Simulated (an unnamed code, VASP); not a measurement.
# AlGaP2 in two plane-wave programs, part 2 of 2

Aim: how closely do two programs agree when they are given the same cell, functional and k mesh? The cell is taken from a series of runs on this material, whose earlier steps may have relaxed, scaled, displaced or heated it; both programs get it as it stands.

VASP 6.6.1 and the unnamed code.

So far: The structure; VASP: zone-centre phonons, PBEsol.

### Step 2. VASP: zone-centre phonons, PBEsol (continued)

Level of this step: PBEsol; plane waves and PAW (Al, Ga_d, P) (VASP).

Numbers of over 12 decimals in the logs are rounded to 6 here.

OUTCAR, selected parts (step 2):

```text
NELECT = 25.84

 ion  position               nearest neighbor table
   1  0.500  0.500  0.500-   3 2.36   4 2.36   4 2.36   3 2.36
   2  0.000  0.000  0.000-   3 2.36   4 2.36   3 2.36   4 2.36
   3  0.000  0.500  0.250-   2 2.36   2 2.36   1 2.36   1 2.36
   4  0.500  0.000  0.750-   2 2.36   2 2.36   1 2.36   1 2.36

  LATTYP: Found a simple tetragonal cell.
 ALAT       =     3.8590823441
 C/A-ratio  =     1.4128612396

 Subroutine GETGRP returns: Found  8 space group operations
 (whereof  8 operations were pure point group operations)

The static configuration has the point symmetry D_2d.

 Found     84 irreducible k-points:

   k-points           NKPTS =     84   k-points in BZ     NKDIM =     84   number of bands    NBANDS=     18

   dimension x,y,z NGX =    28 NGY =   28 NGZ =   40
   dimension x,y,z NGXF=    56 NGYF=   56 NGZF=   80

   ENCUT  =  500.0 eV  36.75 Ry    6.06 a.u.   7.04  7.04  9.94*2*pi/ulx,y,z

 k-points in reciprocal lattice and weights: Automatic mesh
   0.00000000  0.00000000  0.00000000       0.002
   0.10000000  0.00000000  0.00000000       0.007
   0.20000000  0.00000000  0.00000000       0.007
   0.30000000  0.00000000  0.00000000       0.007
   0.40000000  0.00000000  0.00000000       0.007
   0.50000000  0.00000000  0.00000000       0.003
   0.10000000  0.10000000  0.00000000       0.007
   0.20000000  0.10000000  0.00000000       0.013
   0.30000000  0.10000000  0.00000000       0.013
[...]
0.40000000  0.30000000  0.50000000       0.013
[...]
average (electrostatic) potential at core
       1 -74.9396       2 -65.0255       3 -83.0626       4 -83.0626

  Total       -1.5232231     -1.5232231     -1.4766560      0.0000000     -0.0000000      0.0000000
  in kB      -30.0553965    -30.0553965    -29.1365596      0.0000000     -0.0000000      0.0000000
  external PRESSURE =     -29.7491176 kB  Pullay stress =       0.0000000 kB

  energy-cutoff  :      500.00
  volume of cell :       81.20
      direct lattice vectors                 reciprocal lattice vectors
     3.859082344  0.000000000  0.000000000     0.259128961  0.000000000  0.000000000
     0.000000000  3.859082344  0.000000000     0.000000000  0.259128961  0.000000000
     0.000000000  0.000000000  5.452347864     0.000000000  0.000000000  0.183407227

 POSITION                                       TOTAL-FORCE (eV/Angst)
 -----------------------------------------------------------------------------------
      1.92954      1.92954      2.72617         0.000000      0.000000      0.000000
      0.00000      0.00000      0.00000         0.000000      0.000000      0.000000
      0.00000      1.92954      1.36133         0.000000     -0.000000     -0.058952
      1.92954      0.00000      4.09101         0.000000      0.000000      0.058952
 -----------------------------------------------------------------------------------
    total drift:                               -0.000000     -0.000000     -0.000000

 Eigenvectors and eigenvalues of the dynamical matrix
 ----------------------------------------------------

   1 f  =   12.625772 THz    79.330066 2PiTHz  421.150427 cm-1    52.215975 meV
             X         Y         Z           dx          dy          dz
      1.929541  1.929541  2.726174     0.694402    0.126351    0.000000
      0.000000  0.000000  0.000000    -0.007135   -0.001298    0.000000
      0.000000  1.929541  1.361333    -0.694580    0.010399    0.000000
      1.929541  0.000000  4.091015     0.057152   -0.126384   -0.000000

   2 f  =   12.625772 THz    79.330066 2PiTHz  421.150427 cm-1    52.215975 meV
             X         Y         Z           dx          dy          dz
      1.929541  1.929541  2.726174    -0.126351    0.694402    0.000000
      0.000000  0.000000  0.000000     0.001298   -0.007135    0.000000
      0.000000  1.929541  1.361333     0.126384    0.057152   -0.000000
      1.929541  0.000000  4.091015    -0.010399   -0.694580   -0.000000

   3 f  =   12.130451 THz    76.217871 2PiTHz  404.628287 cm-1    50.167491 meV
             X         Y         Z           dx          dy          dz
      1.929541  1.929541  2.726174    -0.000000    0.000000   -0.820920
      0.000000  0.000000  0.000000    -0.000000   -0.000000   -0.027009
      0.000000  1.929541  1.361333     0.000000    0.000000    0.403336
      1.929541  0.000000  4.091015     0.000000   -0.000000    0.403336

   4 f  =   10.483883 THz    65.872178 2PiTHz  349.704685 cm-1    43.357836 meV
             X         Y         Z           dx          dy          dz
      1.929541  1.929541  2.726174    -0.000000   -0.000000   -0.000000
      0.000000  0.000000  0.000000    -0.000000    0.000000    0.000000
      0.000000  1.929541  1.361333     0.000000   -0.000000    0.707107
      1.929541  0.000000  4.091015     0.000000    0.000000   -0.707107

   5 f  =    9.907667 THz    62.251707 2PiTHz  330.484195 cm-1    40.974800 meV
             X         Y         Z           dx          dy          dz
      1.929541  1.929541  2.726174    -0.030111    0.094143    0.000000
      0.000000  0.000000  0.000000    -0.151540    0.473803    0.000000
      0.000000  1.929541  1.361333    -0.006950   -0.820593   -0.000000
      1.929541  0.000000  4.091015     0.262456    0.021731    0.000000

   6 f  =    9.907667 THz    62.251707 2PiTHz  330.484195 cm-1    40.974800 meV
             X         Y         Z           dx          dy          dz
      1.929541  1.929541  2.726174     0.094143    0.030111   -0.000000
      0.000000  0.000000  0.000000     0.473803    0.151540   -0.000000
      0.000000  1.929541  1.361333     0.021731   -0.262456    0.000000
      1.929541  0.000000  4.091015    -0.820593    0.006950   -0.000000

   7 f  =    8.429498 THz    52.964099 2PiTHz  281.177794 cm-1    34.861588 meV
             X         Y         Z           dx          dy          dz
      1.929541  1.929541  2.726174    -0.000000    0.000000    0.394447
      0.000000  0.000000  0.000000    -0.000000   -0.000000   -0.749106
      0.000000  1.929541  1.361333    -0.000000    0.000000    0.376332
      1.929541  0.000000  4.091015     0.000000    0.000000    0.376332

   8 f  =    3.474360 THz    21.830046 2PiTHz  115.892168 cm-1    14.368791 meV
             X         Y         Z           dx          dy          dz
      1.929541  1.929541  2.726174     0.048190    0.565486   -0.000000
      0.000000  0.000000  0.000000    -0.047491   -0.557282   -0.000000
      0.000000  1.929541  1.361333     0.046967   -0.242298   -0.000000
      1.929541  0.000000  4.091015    -0.020648    0.551129   -0.000000

   9 f  =    3.474360 THz    21.830046 2PiTHz  115.892168 cm-1    14.368791 meV
             X         Y         Z           dx          dy          dz
      1.929541  1.929541  2.726174    -0.565486    0.048190    0.000000
      0.000000  0.000000  0.000000     0.557282   -0.047491    0.000000
      0.000000  1.929541  1.361333    -0.551129   -0.020648    0.000000
      1.929541  0.000000  4.091015     0.242298    0.046967    0.000000

  10 f/i=    0.000996 THz     0.006260 2PiTHz    0.033231 cm-1     0.004120 meV
             X         Y         Z           dx          dy          dz
      1.929541  1.929541  2.726174    -0.214787    0.351911   -0.000000
      0.000000  0.000000  0.000000    -0.345447    0.565987   -0.000000
      0.000000  1.929541  1.361333    -0.230124    0.377154   -0.000000
      1.929541  0.000000  4.091015    -0.230194    0.377040   -0.000000

  11 f/i=    0.000996 THz     0.006260 2PiTHz    0.033231 cm-1     0.004120 meV
             X         Y         Z           dx          dy          dz
      1.929541  1.929541  2.726174     0.351911    0.214787   -0.000000
      0.000000  0.000000  0.000000     0.565987    0.345447   -0.000000
      0.000000  1.929541  1.361333     0.377040    0.230194   -0.000000
      1.929541  0.000000  4.091015     0.377154    0.230124   -0.000000

  12 f/i=    0.011564 THz     0.072658 2PiTHz    0.385727 cm-1     0.047824 meV
             X         Y         Z           dx          dy          dz
      1.929541  1.929541  2.726174    -0.000000    0.000000    0.412919
      0.000000  0.000000  0.000000    -0.000000    0.000000    0.661899
      0.000000  1.929541  1.361333    -0.000000    0.000000    0.442373
      1.929541  0.000000  4.091015    -0.000000    0.000000    0.442373

 ELASTIC MODULI CONTR FROM IONIC RELAXATION (kBar)
 Direction    XX          YY          ZZ          XY          YZ          ZX
 --------------------------------------------------------------------------------
 XX        -368.1523    363.6021      0.6761      0.0000     -0.0000      0.0000
 YY         363.6021   -368.1523      0.6761      0.0000      0.0000     -0.0000
 ZZ           0.6761      0.6761     -0.2009      0.0000     -0.0000     -0.0000
 XY           0.0000      0.0000      0.0000      0.0000      0.0000      0.0000
 YZ          -0.0000      0.0000     -0.0000      0.0000   -330.4183     -0.0000
 ZX           0.0000     -0.0000     -0.0000      0.0000     -0.0000   -368.8577
 --------------------------------------------------------------------------------
```

The cell is charged against a uniform background.

### Step 3. The unnamed code: zone-centre phonons, PBEsol

The unnamed code runs on its default PAW (the set named soft_2) files.

The same cell, functional, mesh and smearing now go to the unnamed code, which takes its cutoff from its data sets.

Contents of input.yaml:

```yaml
crystal:
  lattice:
    - [3.8590823441, 0.0, 0.0]
    - [0.0, 3.8590823441, 0.0]
    - [0.0, 0.0, 5.4523478643]
  atoms:
    - { symbol: Al, position: [0.5, 0.5, 0.5] }
    - { symbol: Ga, position: [0.0, 0.0, 0.0] }
    - { symbol: P, position: [0.0, 0.5, 0.2496783549] }
    - { symbol: P, position: [0.5, 0.0, 0.7503216451] }
total_charge: 0.16
kpoints:
  mp_grid: { grid: [10, 10, 6] }
hamiltonian:
  xc: pbesol
scf:
  occupations: { method: fermi_dirac, width: 0.1 }
  n_extra_bands: 10
output:
  eigenvalues: true
phonons:
  method: dfpt
```

The run is started by

```console
$ dft run input.yaml --threads 4 --pin off --max-ram 8192MiB --backend cpu --events-out ev --progress --plain --runs-dir out
```

The program printed:

```text
scf.n_extra_bands = 10 over 13 filled bands (N_el = 25.8): the run solves 23 bands
zone centre: on kpoints.mp_grid the ground state, and the responses unless they are solved on pairs of k-points, stand on 144 of the mesh's 600 k-points, reduced under 4 symmetry operations, with k and −k counted as one. Each operation leaves every solved displacement unchanged or reverses it
Engine: dft, aarch64-unknown-linux-gnu
Pseudopotentials: kind: paw
Pseudopotential: Al, paw, valence charge 3, recommended cutoff 420 eV (normal), Al.paw
Pseudopotential: Ga, paw, valence charge 13, recommended cutoff 420 eV (normal), Ga.paw
Pseudopotential: P, paw, valence charge 5, recommended cutoff 420 eV (normal), P.paw
Functional definition: PBEsol
  exchange = pbesol_x
  correlation = pbesol_c
Crystal: 4 atoms, lattice volume = 81.199 Å³
Basis set: ecut = 420 eV, 1611 PW (Γ), exchange–correlation on 54×54×80 points (8 copies of the dense FFT grid, shifted against one another)
Bands: 23, of which v1, the nominal top of the filled ones, is band 13 counted from 1 (12 counted from 0)
Symmetry: 8 space group operations
k-points: 144 of 600 (irreducible under 4 space group operations, time reversal used)
Non-local potential: Al, projectors of the file, l = 0: 2, l = 1: 2, l = 2: 1
Non-local potential: Ga, projectors of the file, l = 0: 2, l = 1: 2, l = 2: 3, l = 3: 1
Non-local potential: P, projectors of the file, l = 0: 2, l = 1: 2, l = 2: 2
PAW form: soft (Blöchl's): semilocal exchange-correlation on the pseudo side does not see the compensation charge
PAW frozen core: Al, regenerated for the run's functional, and the local potential with it (the file was generated under x = pbe(κ = 0.804, μ = 0.219515), c = pbe(β = 0.066725))
PAW frozen core: Ga, regenerated for the run's functional, and the local potential with it (the file was generated under x = pbe(κ = 0.804, μ = 0.219515), c = pbe(β = 0.066725))
PAW frozen core: P, regenerated for the run's functional, and the local potential with it (the file was generated under x = pbe(κ = 0.804, μ = 0.219515), c = pbe(β = 0.066725))
PAW one-centre angular grid: Al, 110 points (default); XC on 64 Gauss nodes
PAW one-centre angular grid: Ga, 590 points (default); XC on 64 Gauss nodes
PAW one-centre angular grid: P, 110 points (default); XC on 64 Gauss nodes
Initial density: superposition of atomic densities (neutral atoms scaled as one to the charged cell's electrons: chi_scale 0, normalization atom), corrected by the library's trained network
Initial wavefunctions: pseudopotential atomic-orbital guess
Functional: x = pbesol(κ = 0.804, μ = 0.123457), c = pbesol(β = 0.046)
SCF iter   1: F=—  HF=-5750.804290 eV  |F-HF|=—  |Δ(HF+E_count)|=         —  Δρ=1.55e-2  dr2=2.59e-1  ethr=1.77e-3  ⟨swp⟩=7.4  Hψ=20851  notcnv=0  defer=63
preconditioner: auto → Kerker (q_TF=auto, 2.254 Å⁻¹)  [metal: Δε(μ)=0.033 eV  Ē_g=15.049 eV  σ=0.100 eV  W_gap=0.08  n_scr=14 (ndim 8)  ℏωp=20.9 eV  f_vac=0.000  D(μ)=0.73/eV (n_scr^D=2)]
SCF iter   2: F=—  HF=-5750.737391 eV  |F-HF|=—  |Δ(HF+E_count)|=   6.69e-2  Δρ=4.66e-3  dr2=5.02e-2  ethr=1.00e-3  ⟨swp⟩=2.0  Hψ=7359  notcnv=0  defer=417
SCF iter   3: F=—  HF=-5750.719917 eV  |F-HF|=—  |Δ(HF+E_count)|=   1.75e-2  Δρ=3.26e-3  dr2=1.95e-2  ethr=1.94e-4  ⟨swp⟩=2.0  Hψ=3612  notcnv=0  defer=417
SCF iter   4: F=—  HF=-5750.714863 eV  |F-HF|=—  |Δ(HF+E_count)|=   5.05e-3  Δρ=9.20e-4  dr2=1.01e-3  ethr=7.55e-5  ⟨swp⟩=2.0  Hψ=5659  notcnv=0  defer=417
SCF iter   5: F=—  HF=-5750.714930 eV  |F-HF|=—  |Δ(HF+E_count)|=   6.68e-5  Δρ=2.63e-4  dr2=8.20e-5  ethr=3.90e-6  ⟨swp⟩=2.4  Hψ=4834  notcnv=0  defer=417
SCF iter   6: F=—  HF=-5750.714910 eV  |F-HF|=—  |Δ(HF+E_count)|=   1.98e-5  Δρ=1.16e-4  dr2=5.51e-6  ethr=3.17e-7  ⟨swp⟩=2.0  Hψ=4748  notcnv=0  defer=417
SCF iter   7: F=—  HF=-5750.714911 eV  |F-HF|=—  |Δ(HF+E_count)|=   6.29e-7  Δρ=3.34e-5  dr2=9.00e-7  ethr=2.13e-8  ⟨swp⟩=2.2  Hψ=4719  notcnv=0  defer=417
SCF iter   8: F=—  HF=-5750.714910 eV  |F-HF|=—  |Δ(HF+E_count)|=   4.00e-7  Δρ=8.19e-6  dr2=7.48e-8  ethr=3.48e-9  ⟨swp⟩=2.2  Hψ=3855  notcnv=0  defer=419
SCF iter   9: F=—  HF=-5750.714910 eV  |F-HF|=—  |Δ(HF+E_count)|=   1.59e-9  Δρ=2.21e-6  dr2=8.58e-9  ethr=2.90e-10  ⟨swp⟩=2.0  Hψ=4854  notcnv=0  defer=419
SCF iter  10: F=—  HF=-5750.714910 eV  |F-HF|=—  |Δ(HF+E_count)|=  5.84e-10  Δρ=5.95e-7  dr2=5.74e-10  ethr=3.32e-11  ⟨swp⟩=2.0  Hψ=4987  notcnv=0  defer=419
SCF iter  11: F=—  HF=-5750.714910 eV  |F-HF|=—  |Δ(HF+E_count)|=  4.27e-11  Δρ=1.43e-7  dr2=3.00e-11  ethr=2.22e-12  ⟨swp⟩=2.6  Hψ=4946  notcnv=0  defer=419
SCF iter  12: F=-5750.714910 eV  HF=-5750.714910 eV  |F-HF|=0.00e0  |Δ(HF+E_count)|=  1.36e-11  Δρ=4.72e-8  dr2=3.25e-12  ethr=1.00e-12  ⟨swp⟩=13.2  Hψ=19699  notcnv=0
SCF 1 converged in 12 iterations: F = -5750.714910 eV  dr2 = 3.25e-12
  greatest PAW one-centre occupation: 0.994 electrons in one spin orbital (limit 2), on the Ga atom at site 1 (counted from 0), in its partial waves of l = 2
DFPT response loops at Γ: preconditioner auto → Kerker (q_TF=auto, 2.254 Å⁻¹) (partly filled bands, converged f_vac=0.000); β = 1.00, the filter's whole step (`scf.mixing.beta` (0.50) is not read by the response loops under this deck's `scf.mixing.preconditioner`; to damp them name `kerker` or `kerker_dos`, under which they read `scf.mixing.beta`, and type it under 1.00, their step now; both keys bind the ground state too); Broyden in place of MSR1
SCF converged after 12 iterations
Free energy (F): -5750.714910 eV
Harris-Foulkes:  -5750.714910 eV  (|F-HF|=0.00e0)
Internal energy: -5750.690399 eV  (E = F + TS)
E sigma→0 (E₀):  -5750.702655 eV
Entropy (-TS):   -0.024511 eV (-6.128 meV/atom)
Fermi energy:    5.683718 eV
--- Per-component energies (eV) ---
  E_band       = -65.353578
  E_kinetic    = 277.409645
  E_local      = -2585.277091  (includes V_loc(G=0)·N_el)
  E_nonlocal   = 504.680303
  E_hartree    = 1187.548874
  E_xc         = -228.413975
  E_vxc        = -206.702085  (∫ρ·V_xc dr)
  E_paw        = -3512.812427  (= ΣΔE_a)
  E_vpaw       = -430.561931  (= ΣTr[D̂ρ^β])
  E_aug_tail   = -0.000108  (compensation charges beyond the density's cutoff)
  E_ewald      = -1394.799929
  E_core_change = 0.974309  (= ΣΔE_core)
  E_smearing   = -0.024511  (= −TS)
  E_closure    = -0.000000  (closes the sum)
  E_deformation_potential = 2.045163  (in the stress; not in F)
  Σ components = -5750.714910   (vs F -5750.714910, Δ=0.00e0)
--- Band table (eV; the first three rows and the last of 144) ---
  k-point 0: bands = [... 9 lower, 3.5569, 5.9098, 5.9548, 5.9548, 7.5630, 7.7613, 8.7457, 10.1577, ... 6 higher]
  k-point 1: bands = [... 9 lower, 3.6614, 5.2381, 5.6815, 5.6815, 7.5474, 8.2131, 9.2988, 9.8406, ... 6 higher]
  k-point 2: bands = [... 9 lower, 3.9647, 4.0341, 5.0979, 5.0979, 7.8389, 8.9038, 9.1531, 10.1718, ... 6 higher]
  k-point 143: bands = [... 9 lower, 2.4559, 2.6814, 2.8258, 2.8258, 10.3844, 10.3844, 11.0639, 11.6369, ... 6 higher]
--- Phonons (Γ-DFPT): 7 representative perturbations + reference, on 144 of 600 k-points (Σ response iterations 22) ---
  k mesh reduced under 4 symmetry operations, with k and −k counted as one. Each operation leaves every solved displacement unchanged or reverses it
  ASR residual: 4.914e-5 → 0.000e0 eV/Å²; symmetrization residual: 3.718e-6 eV/Å²
  ASR residual per site (eV/Å²): 4.91e-5 8.83e-6 2.73e-6 2.73e-6
  Γ frequencies (cm⁻¹): 0.00 0.00 0.00 116.01 116.01 281.30 331.36 331.36 349.99 404.68 420.27 420.27
  non-analytic LO–TO correction: not included (Born effective charges unavailable; polar crystals: no LO–TO splitting at Γ)
```

It took 78 s on 4 threads of Arm Neoverse N1, shared host; peak memory 0.99 GiB.

### Step 4. Comparison

Known differences besides the potentials themselves: the cutoff is 420 eV in the unnamed code and 500 eV in VASP; the unnamed code makes its cores anew for this functional, VASP keeps those of its PBE data sets. Total energies have different zeros and are not compared.

Compared:

```
                  quantity  unnamed  VASP  difference
optical mode 1 to 2 (cm⁻¹)   116.0  115.9     +0.10 %
     optical mode 3 (cm⁻¹)   281.3  281.2     +0.04 %
optical mode 4 to 5 (cm⁻¹)   331.4  330.5     +0.27 %
     optical mode 6 (cm⁻¹)   350.0  349.7     +0.08 %
     optical mode 7 (cm⁻¹)   404.7  404.6     +0.01 %
optical mode 8 to 9 (cm⁻¹)   420.3  421.2     -0.21 %
```

Modes are paired by rising frequency, not by their patterns, so a pair may set unlike modes beside each other; they are those without the splitting of longitudinal modes. The cell carries a charge of +0.16 e against a uniform background, so its pressure also hangs on how the neutralising background is counted, and in a defect's cell a gap may be the spacing between its levels.

### Step 5. Summary of results

| Quantity | Value |
| --- | --- |
| r.m.s. difference of the optical zone-centre modes, each program's sorted by frequency (zone-centre phonons, PBEsol) | 0.60 cm⁻¹ |

In words: The r.m.s. difference of the optical zone-centre modes, each program's sorted by frequency is 0.60 cm⁻¹ (zone-centre phonons, PBEsol). How closely two codes agree says nothing of how well the functional describes the real material.

[Lines on the potential files, build, host, timing and source positions are cut from VASP's logs without a mark.]

[Logs are printed without paths, hosts, clocks, repeated set-up lines and the standing remarks that a program may print on its own settings, such as how far it seeks lower states.]

[Hosts, paths, dates, database ids (printed as entryN), source tags and the programs' standing remarks are cut or masked in the printed files.]

[VASP runs that did not converge can be left out without a line of their own.]
